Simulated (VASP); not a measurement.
**LiRh: relaxation of cell and atoms with AM05**

Crystal: LiRh.

```
Rh Li
1.0
     2.65230    0.00000    0.00000
    -1.32615    2.29696    0.00000
     0.00000    0.00000    4.32660
Rh Li
1 1
Direct
  0.66667 0.33333 0.00000
  0.00000 0.00000 0.50000
```

The cell comes from a database or a generator and needn't be the stable form of this composition.

| Property | Result |
| --- | --- |
| Program | VASP 6.6.1 |
| Task | relaxation of cell and atoms |
| Functional | AM05 |
| Potentials or basis | VASP PAW PBE potentials, release 64 (Rh_pv, Li_sv) |
| Cutoff | 600 eV |
| k mesh | 11 × 11 × 6 |
| Occupations | fermi-dirac, width 0.05 eV |
| Spin | no spin polarisation |
| Further INCAR settings | ALGO = Fast; EDIFF = 1e-06; IBRION = 2; EDIFFG = -0.01; NSW = 60; ISIF = 3 |

```json
{"Relaxed volume": "12.90 Å³/atom", "Relaxed cell": "a = 2.624 Å, b = 2.624 Å, c = 4.326 Å, α = 90.00°, β = 90.00°, γ = 120.00°", "Space group after relaxing (to 0.05 Å)": "P-6m2 (No. 187)", "Energy gained by relaxing": "3.9 meV/atom", "Ionic steps": "5", "Pressure after relaxing": "0.0 GPa", "Band gap on the k mesh": "none (metal or under the smearing width)"}
```

Stress tensor (GPa, compression positive):
```
-0.09  0.00  0.00
 0.00 -0.09  0.00
 0.00  0.00  0.04
```

The path:
```
step  energy change (eV)  largest force (eV/Å)  pressure (GPa)  volume (Å³)
   1              0.0000                0.0000           -3.05        26.36
   2             -0.0046                0.0000            2.28        25.41
   3             -0.0078                0.0000            0.09        25.77
   4             -0.0078                0.0000            0.06        25.78
   5             -0.0078                0.0000           -0.05        25.81
```

Final structure:
```
Rh Li
1.0
     2.62447    0.00000    0.00000
    -1.31224    2.27286    0.00000
     0.00000    0.00000    4.32645
Rh Li
1 1
Cartesian
  1.3122 0.7576 4.3265
  2.6245 0.0000 2.1632
```

Levels at points of the mesh, in eV from the Fermi level:
```
           k point  band 5  band 6  band 7  band 8  band 9  band 10  band 11  band 12  band 13
(0.00, 0.00, 0.00)   -5.97   -3.64   -2.04   -2.04    0.38     0.38     0.74     7.71    17.80
(0.00, 0.00, 0.50)   -5.73   -2.47   -2.03   -2.03   -1.97     0.35     0.35    12.15    14.97
```

It took 60 s on 1 thread of Intel(R) Xeon(R) Platinum 8559C (Emerald Rapids), on a shared host, peak memory 0.17 GiB.

Caveat: the cutoff is under 1.25 times the usual one of these potentials, so pressure, stress and relaxed cells hold a basis-set (Pulay) error; the PAW data sets were made with another functional, which shifts forces and pressure a little.
